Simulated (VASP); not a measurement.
# CdAg (Pm-3m) in VASP: notebook

CdAg is run at these levels: PBEsol; tasks: single point, relaxation of cell and atoms.

Everything below comes from runs of VASP 6.6.1. Logs are shortened: lines on timing, memory, paths and dates and some standing lists are left out, and cuts for length are marked.

## 1. The cell of the first run

Symmetry: Pm-3m, No. 221, cubic system. The conventional cell has a = 3.314 Å, b = 3.314 Å, c = 3.314 Å, α = 90.00°, β = 90.00°, γ = 90.00°. Within 3.8 Å of Cd (site symmetry m-3m) lie 8 Ag at 2.87 Å and 6 Cd at 3.31 Å. Ag (site symmetry m-3m) has 8 Cd at 2.87 Å and 6 Ag at 3.31 Å within 3.8 Å.

## 2. Single point, PBEsol

INCAR

```
SYSTEM = CdAg
PREC = Accurate ; ENCUT = 500
EDIFF = 1E-6 ; ISMEAR = 0
SIGMA = 0.05 ; LREAL = .False.
LASPH = .True. ; NELM = 120
ALGO = Normal ; ISIF = 2
LWAVE = .False. ; LCHARG = .False.
GGA = PS ; NBANDS = 18
GGA_COMPAT = .False.
```

KPOINTS

```
Automatic mesh
0
Gamma
  5 5 5
  0 0 0
```

POSCAR

```
CdAg
1.0
    3.3144150279      0.0000000000      0.0000000000
    0.0000000000      3.3144150279      0.0000000000
    0.0000000000      0.0000000000      3.3144150279
Cd Ag
1 1
Direct
    0.5000000000      0.5000000000      0.5000000000
    0.0000000000      0.0000000000      0.0000000000
```

Potentials or basis: VASP PAW PBE potentials, release 64 (Cd, Ag).

Command:

```
> cat potpaw_PBE.64/Cd/POTCAR potpaw_PBE.64/Ag/POTCAR > POTCAR
> mpirun -np 1 vasp_std > vasp.out
```

OUTCAR:

```text
SYSTEM = CdAg
   PREC = Accurate
   ENCUT = 500
   EDIFF = 1E-6
   ISMEAR = 0
   LREAL = .False.
   LASPH = .True.
   NELM = 120
   ISIF = 2
   GGA = PS

 ion  position               nearest neighbor table
   1  0.500  0.500  0.500-   2 2.87   2 2.87   2 2.87   2 2.87   2 2.87   2 2.87   2 2.87   2 2.87

   2  0.000  0.000  0.000-   1 2.87   1 2.87   1 2.87   1 2.87   1 2.87   1 2.87   1 2.87   1 2.87

  LATTYP: Found a simple cubic cell.
 ALAT       =     3.3144150279

  Lattice vectors:

 A1 = (   3.3144150279,   0.0000000000,   0.0000000000)
 A2 = (   0.0000000000,   3.3144150279,   0.0000000000)
 A3 = (   0.0000000000,   0.0000000000,   3.3144150279)

Analysis of symmetry for initial positions (statically):
=====================================================================
 Subroutine PRICEL returns:
 Original cell was already a primitive cell.

 Routine SETGRP: Setting up the symmetry group for a
 simple cubic supercell.

 Subroutine GETGRP returns: Found 48 space group operations
 (whereof 48 operations were pure point group operations)
 out of a pool of 48 trial point group operations.

The static configuration has the point symmetry O_h .

Analysis of symmetry for dynamics (positions and initial velocities):
=====================================================================
 Subroutine PRICEL returns:
 Original cell was already a primitive cell.

 Routine SETGRP: Setting up the symmetry group for a
 simple cubic supercell.

 Subroutine GETGRP returns: Found 48 space group operations
 (whereof 48 operations were pure point group operations)
 out of a pool of 48 trial point group operations.

The dynamic configuration has the point symmetry O_h .

 Subroutine INISYM returns: Found 48 space group operations
 (whereof 48 operations are pure point group operations),
 and found     1 'primitive' translations

----------------------------------------------------------------------------------------

                                     Primitive cell

  volume of cell :      36.4100

  direct lattice vectors                    reciprocal lattice vectors
     3.314415028  0.000000000  0.000000000     0.301712366  0.000000000  0.000000000
     0.000000000  3.314415028  0.000000000     0.000000000  0.301712366  0.000000000
     0.000000000  0.000000000  3.314415028     0.000000000  0.000000000  0.301712366

  length of vectors
     3.314415028  3.314415028  3.314415028     0.301712366  0.301712366  0.301712366

  position of ions in fractional coordinates (direct lattice)
     0.500000000  0.500000000  0.500000000
     0.000000000  0.000000000  0.000000000

  ion indices of the primitive-cell ions
   primitive index   ion index
                 1           1
                 2           2

----------------------------------------------------------------------------------------

 KPOINTS: Automatic mesh

Automatic generation of k-mesh.
 Grid dimensions read from file:
 generate k-points for:    5    5    5

 Generating k-lattice:

  Cartesian coordinates                     Fractional coordinates (reciprocal lattice)
     0.060342473  0.000000000  0.000000000     0.200000000  0.000000000  0.000000000
     0.000000000  0.060342473  0.000000000     0.000000000  0.200000000  0.000000000
     0.000000000  0.000000000  0.060342473     0.000000000  0.000000000  0.200000000

  Length of vectors
     0.060342473  0.060342473  0.060342473

  Shift w.r.t. Gamma in fractional coordinates (k-lattice)
     0.000000000  0.000000000  0.000000000

 Subroutine IBZKPT returns following result:
 ===========================================

 Found     10 irreducible k-points:

 Following reciprocal coordinates:
            Coordinates               Weight
  0.000000  0.000000  0.000000      1.000000
  0.200000  0.000000  0.000000      6.000000
  0.400000  0.000000  0.000000      6.000000
  0.200000  0.200000  0.000000     12.000000
  0.400000  0.200000  0.000000     24.000000
  0.400000  0.400000  0.000000     12.000000
  0.200000  0.200000  0.200000      8.000000
  0.400000  0.200000  0.200000     24.000000
  0.400000  0.400000  0.200000     24.000000
  0.400000  0.400000  0.400000      8.000000
   k-points           NKPTS =     10   k-points in BZ     NKDIM =     10   number of bands    NBANDS=     18
   number of dos      NEDOS =    301   number of ions     NIONS =      2
   total plane-waves  NPLWV =  13824
   dimension x,y,z NGX =    24 NGY =   24 NGZ =   24
   dimension x,y,z NGXF=    48 NGYF=   48 NGZF=   48
   ions per type =               1   1
   NGX,Y,Z   is equivalent  to a cutoff of  12.04, 12.04, 12.04 a.u.
   NGXF,Y,Z  is equivalent  to a cutoff of  24.08, 24.08, 24.08 a.u.
 SYSTEM =  CdAg
   PREC   = accura    normal or accurate (medium, high low for compatibility)
   ISTART =      0    job   : 0-new  1-cont  2-samecut
   ICHARG =      2    charge: 1-file 2-atom 10-const
   ISPIN  =      1    spin polarized calculation?
   LNONCOLLINEAR =      F non collinear calculations
   LSORBIT =      F    spin-orbit coupling
   LASPH  =      T    aspherical Exc in radial PAW
   ENCUT  =  500.0 eV  36.75 Ry    6.06 a.u.   6.04  6.04  6.04*2*pi/ulx,y,z
   NELM   =    120;   NELMIN=  2; NELMDL= -5     # of ELM steps
   EDIFF  = 0.1E-05   stopping-criterion for ELM
   LREAL  =      F    real-space projection
   EDIFFG = 0.1E-04   stopping-criterion for IOM
   NSW    =      0    number of steps for IOM
   IBRION =     -1    ionic relax: 0-MD 1-quasi-New 2-CG
   NFREE  =      0    steps in history (QN), initial steepest desc. (CG)
   ISIF   =      2    stress and relaxation
   ISYM   =      2    0-nonsym 1-usesym 2-fastsym
   POTIM  = 0.5000    time-step for ionic-motion
   TEBEG  =    0.0;   TEEND  =   0.0 temperature during run
   PSTRESS=    0.0 pullay stress
   NELECT =      23.0000    total number of electrons
   NUPDOWN=      -1.0000    fix difference up-down
   EMIN   =  10.00;   EMAX   =-10.00  energy-range for DOS
   EFERMI =   0.00;   METHOD = LEGACY
   ISMEAR =     0;   SIGMA  =   0.05  broadening in eV -4-tet -1-fermi 0-gaus
   EFERMI_NEDOS =   21; number of points for ismear=-14 and -15
   IALGO  =     38    algorithm
   IMIX   =      4    mixing-type and parameters
     AMIX     =   0.40;   BMIX     =  1.00
     AMIX_MAG =   1.60;   BMIX_MAG =  1.00
  volume/ion in A,a.u.               =      18.20       122.85
  Fermi-wavevector in a.u.,A,eV,Ry     =   1.404679  2.654459 26.845986  1.973124
  Thomas-Fermi vector in A             =   2.527217
   LORBIT       =      0    0 simple, 1 ext, 2 COOP (PROOUT), +10 PAW based schemes
   GGA     = PS    functional components
   LHFCALC =     F    Hartree Fock is set to
   AEXX    =    0.0000 exact exchange contribution
   IVDW    =     0    specifies the selected vdW correction
   LEPSILON=     F    determine dielectric tensor
   LRPA    =     F    only Hartree local field effects (RPA)
 non-spin polarized calculation
 Gauss-broadening in eV      SIGMA  =   0.05
  energy-cutoff  :      500.00
  volume of cell :       36.41
 maximum number of plane-waves:       935
   NGX = 13   NGY = 13   NGZ = 13

 number of electron      23.0000008 magnetization

 Free energy of the ion-electron system (eV)
  ---------------------------------------------------
  ext. energy  EPLUGINS =         0.00000000
  ---------------------------------------------------
  free energy    TOTEN  =        -4.67525652 eV

  energy without entropy =       -4.67347331  energy(sigma->0) =       -4.67436491

 E-fermi :   5.8830     XC(G=0): -12.1028

 val. band max:        5.8774136277   @ k =   0.4000   0.4000   0.4000
 cond. band min:       6.1802472323   @ k =   0.4000   0.4000   0.2000
 fundamental gap:      0.3028336046
 Fermi energy:         5.8829754003

 k-point     1 :       0.0000    0.0000    0.0000
  band No.  band energies     occupation
      1      -3.6180      2.00000
      2      -3.6180      2.00000
      3      -3.1298      2.00000
      4      -2.8772      2.00000
      5      -2.8772      2.00000
      6      -2.8772      2.00000
[... 10 lines left out ...]
     17      16.7247      0.00000
     18      22.7887      0.00000

 k-point     2 :       0.2000    0.0000    0.0000
  band No.  band energies     occupation
      1      -3.5365      2.00000
      2      -3.4344      2.00000
      3      -2.9234      2.00000
      4      -2.9234      2.00000
      5      -2.8319      2.00000
      6      -2.4957      2.00000
[... 10 lines left out ...]
     17      20.3880      0.00000
     18      21.0386      0.00000

 k-point     3 :       0.4000    0.0000    0.0000
  band No.  band energies     occupation
      1      -3.3959      2.00000
      2      -3.1548      2.00000
      3      -2.9967      2.00000
      4      -2.9967      2.00000
      5      -2.7559      2.00000
      6      -0.8148      2.00000
[... 10 lines left out ...]
     17      18.3649      0.00000
     18      18.3649      0.00000

 k-point     4 :       0.2000    0.2000    0.0000
  band No.  band energies     occupation
      1      -3.4431      2.00000
      2      -3.2629      2.00000
      3      -3.1048      2.00000
      4      -2.9888      2.00000
      5      -2.8479      2.00000
      6      -1.8107      2.00000
[... 10 lines left out ...]
     17      20.2689      0.00000
     18      20.8828      0.00000

 k-point     5 :       0.4000    0.2000    0.0000
  band No.  band energies     occupation
      1      -3.3467      2.00000
      2      -3.2655      2.00000
      3      -3.0677      2.00000
      4      -2.9673      2.00000
      5      -2.9059      2.00000
      6      -0.3264      2.00000
[... 10 lines left out ...]
     17      18.6986      0.00000
     18      18.7569      0.00000

 k-point     6 :       0.4000    0.4000    0.0000
  band No.  band energies     occupation
      1      -3.5872      2.00000
      2      -3.3586      2.00000
      3      -3.1751      2.00000
      4      -3.1286      2.00000
      5      -2.5945      2.00000
      6      -0.1729      2.00000
[... 10 lines left out ...]
     17      18.0937      0.00000
     18      18.8075      0.00000

 k-point     7 :       0.2000    0.2000    0.2000
  band No.  band energies     occupation
      1      -3.2258      2.00000
      2      -3.2258      2.00000
      3      -3.0731      2.00000
      4      -3.0492      2.00000
      5      -3.0492      2.00000
      6      -1.3308      2.00000
[... 10 lines left out ...]
     17      18.0843      0.00000
     18      20.6713      0.00000

 k-point     8 :       0.4000    0.2000    0.2000
  band No.  band energies     occupation
      1      -3.3231      2.00000
      2      -3.1720      2.00000
      3      -3.1374      2.00000
      4      -3.0462      2.00000
      5      -2.9079      2.00000
      6      -0.2386      2.00000
[... 10 lines left out ...]
     17      18.9917      0.00000
     18      20.6199      0.00000

 k-point     9 :       0.4000    0.4000    0.2000
  band No.  band energies     occupation
      1      -3.5081      2.00000
      2      -3.2379      2.00000
      3      -3.2176      2.00000
      4      -3.0735      2.00000
      5      -2.5921      2.00000
      6      -0.1261      2.00000
[... 10 lines left out ...]
     17      15.7050      0.00000
     18      18.0055      0.00000

 k-point    10 :       0.4000    0.4000    0.4000
  band No.  band energies     occupation
      1      -3.4160      2.00000
      2      -3.3382      2.00000
      3      -3.3382      2.00000
      4      -2.5892      2.00000
      5      -2.5892      2.00000
      6      -0.0545      2.00000
[... 10 lines left out ...]
     17      12.1168      0.00000
     18      14.6363      0.00000

------------------------ aborting loop because EDIFF is reached ----------------------------------------

  FORCE on cell =-STRESS in cart. coord.  units (eV):
  Direction    XX          YY          ZZ          XY          YZ          ZX
  --------------------------------------------------------------------------------------
  -------------------------------------------------------------------------------------
  Total        0.0792920      0.0792920      0.0792920     -0.0000000     -0.0000000      0.0000000
  in kB        3.4891459      3.4891459      3.4891459     -0.0000000     -0.0000000      0.0000000
  external PRESSURE =       3.4891459 kB  Pullay stress =       0.0000000 kB

 VOLUME and BASIS-vectors are now :
 -----------------------------------------------------------------------------
  energy-cutoff  :      500.00
  volume of cell :       36.41
      direct lattice vectors                 reciprocal lattice vectors
     3.314415028  0.000000000  0.000000000     0.301712366  0.000000000  0.000000000
     0.000000000  3.314415028  0.000000000     0.000000000  0.301712366  0.000000000
     0.000000000  0.000000000  3.314415028     0.000000000  0.000000000  0.301712366

 POSITION                                       TOTAL-FORCE (eV/Angst)
 -----------------------------------------------------------------------------------
      1.65721      1.65721      1.65721         0.000000      0.000000      0.000000
      0.00000      0.00000      0.00000         0.000000      0.000000      0.000000
 -----------------------------------------------------------------------------------
    total drift:                                0.000000      0.000000     -0.000000

  FREE ENERGIE OF THE ION-ELECTRON SYSTEM (eV)
  ---------------------------------------------------
  free  energy   TOTEN  =        -4.6752565164 eV

  energy  without entropy=       -4.6734733110  energy(sigma->0) =       -4.67436491
```

It used 5.4 s of CPU time on 1 thread of Intel Xeon 8481C, on a shared host.

Results:

```
Free energy            : -4.6753 eV
Pressure               : 0.3 GPa
Band gap on the k mesh : zero (an odd number of electrons rules out a gap without spin polarisation)
```

Levels at points of the mesh, in eV from the Fermi level:
| k point | band 7 | band 8 | band 9 | band 10 | band 11 | band 12 | band 13 | band 14 | band 15 | band 16 |
| --- | --- | --- | --- | --- | --- | --- | --- | --- | --- | --- |
| (0.00, 0.00, 0.00) | -5.28 | -5.28 | -4.38 | -4.38 | -4.38 | 4.97 | 4.97 | 4.97 | 9.70 | 10.84 |

Caveat: the k points lie up to 0.38 Å⁻¹ apart, too coarse for converged energies and pressures of a metal; the PAW data sets were made with another functional, which shifts forces and pressure a little.

## 3. Relaxation of cell and atoms, PBEsol

This run uses another cell than the first one, of 18.46 Å³/atom.

INCAR

```
SYSTEM = CdAg
PREC = Accurate ; ENCUT = 500
EDIFF = 1E-7 ; ISMEAR = 0
SIGMA = 0.05 ; LREAL = .FALSE.
LASPH = .TRUE. ; NELM = 120
ALGO = Normal ; ISIF = 3
LWAVE = .FALSE. ; LCHARG = .FALSE.
GGA = PS ; IBRION = 2
NSW = 80 ; EDIFFG = -0.01
GGA_COMPAT = .FALSE. ; NELMIN = 4
```

KPOINTS

```
regular mesh
0
G
  5 5 5
  0 0 0
```

POSCAR

```
CdAg
1.0
    3.3300000000      0.0000000000      0.0000000000
    0.0000000000      3.3300000000      0.0000000000
    0.0000000000      0.0000000000      3.3300000000
Cd Ag
1 1
Direct
    0.5000000000      0.5000000000      0.5000000000
    0.0000000000      0.0000000000      0.0000000000
```

Potentials or basis: VASP PAW PBE potentials, release 64 (Cd, Ag).

Command:

```
> cat potpaw_PBE.64/Cd/POTCAR potpaw_PBE.64/Ag/POTCAR > POTCAR
> mpirun -np 1 vasp_std > vasp.out
```

Wall time 12 s (1 thread of Intel Xeon (Emerald Rapids), shared host); peak memory 0.14 GiB.

Results (log left out):

```
Free energy                           : -4.6755 eV
Relaxed volume                        : 18.27 Å³/atom
Relaxed cell                          : a = 3.318 Å, b = 3.318 Å, c = 3.318 Å, α = 90.00°, β = 90.00°, γ = 90.00°
Space group after relaxing (to 0.1 Å) : Pm-3m (No. 221)
Energy gained by relaxing             : 0.6 meV/atom
Ionic steps                           : 3
Pressure after relaxing               : 0.0 GPa
Band gap on the k mesh                : zero (an odd number of electrons rules out a gap without spin polarisation)
```

Step by step:
| step | energy change (eV) | largest force (eV/Å) | pressure (GPa) | volume (Å³) |
| --- | --- | --- | --- | --- |
| 1 | 0.0000 | 0.0000 | -0.98 | 36.93 |
| 2 | -0.0008 | 0.0000 | 0.57 | 36.33 |
| 3 | -0.0012 | 0.0000 | 0.00 | 36.54 |

Final structure:
```cif
data_structure
_symmetry_space_group_name_H-M 'P 1'
_symmetry_Int_Tables_number 1
_cell_length_a 3.3184
_cell_length_b 3.3184
_cell_length_c 3.3184
_cell_angle_alpha 90.000
_cell_angle_beta 90.000
_cell_angle_gamma 90.000
_cell_volume 36.54
loop_
_atom_site_label
_atom_site_type_symbol
_atom_site_fract_x
_atom_site_fract_y
_atom_site_fract_z
_atom_site_occupancy
Cd1 Cd 0.50000 0.50000 0.50000 1
Ag1 Ag 0.00000 0.00000 0.00000 1
```

Levels at points of the mesh, in eV from the Fermi level:
| k point | band 7 | band 8 | band 9 | band 10 | band 11 | band 12 | band 13 | band 14 | band 15 |
| --- | --- | --- | --- | --- | --- | --- | --- | --- | --- |
| (0.00, 0.00, 0.00) | -5.27 | -5.27 | -4.37 | -4.37 | -4.37 | 4.97 | 4.97 | 4.97 | 9.66 |

Caveat: the k points lie up to 0.38 Å⁻¹ apart in the final cell, too coarse for converged energies and pressures of a metal; the PAW data sets were made with another functional, which shifts forces and pressure a little.

The gap in the log of VASP goes by the Fermi energy; the results here count the filled bands.